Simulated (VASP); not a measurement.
AlAsPt5, 7 atoms in the cell. Symmetry: P4/mmm, No. 123, tetragonal system. Conventional cell: a = 3.943 Å, b = 3.943 Å, c = 6.968 Å, α = 90.00°, β = 90.00°, γ = 90.00°. Around Al (site symmetry 4/mmm) lie 12 Pt at 2.74 to 2.79 Å. Around As (site symmetry 4/mmm) lie 8 Pt at 2.52 Å. Pt (site symmetry 2mm) has 2 As at 2.52 Å and 2 Al at 2.74 Å and 6 Pt at 2.74 to 2.79 Å as nearest neighbours. Pt (site symmetry 4/mmm) is surrounded by 8 Pt at 2.74 Å and 4 Al at 2.79 Å. The cell comes from a database or a generator and needn't be the stable form of this composition.

```yaml
Program: VASP 6.6.1
Task: single point
Functional: PBE
Dispersion: D3(BJ)
Potentials_or_basis: VASP PAW PBE potentials, release 64 (Al, As, Pt)
Cutoff: 520 eV
k_mesh: 10 × 10 × 6
Occupations: gaussian, width 0.1 eV
Spin: no spin polarisation
Dipole_correction: no
Further_INCAR_settings: ALGO = Fast; EDIFF = 1e-06; NBANDS = 38
```

Potentials or basis: VASP PAW PBE potentials, release 64 (Al, As, Pt).

The run is started by

```sh
$ cat potpaw_PBE.64/Al/POTCAR potpaw_PBE.64/As/POTCAR potpaw_PBE.64/Pt/POTCAR > POTCAR
$ mpirun -np 1 vasp_std > vasp.out
```

Hardware: 1 thread of Intel(R) Xeon(R) Platinum 8559C (Emerald Rapids) (shared host).

Q: How long does it take, and how much memory?

A: It took 2.8 min on 1 thread of Intel(R) Xeon(R) Platinum 8559C (Emerald Rapids) (shared host), peak memory 0.43 GiB. Counts: scf iterations 15, k points 84.
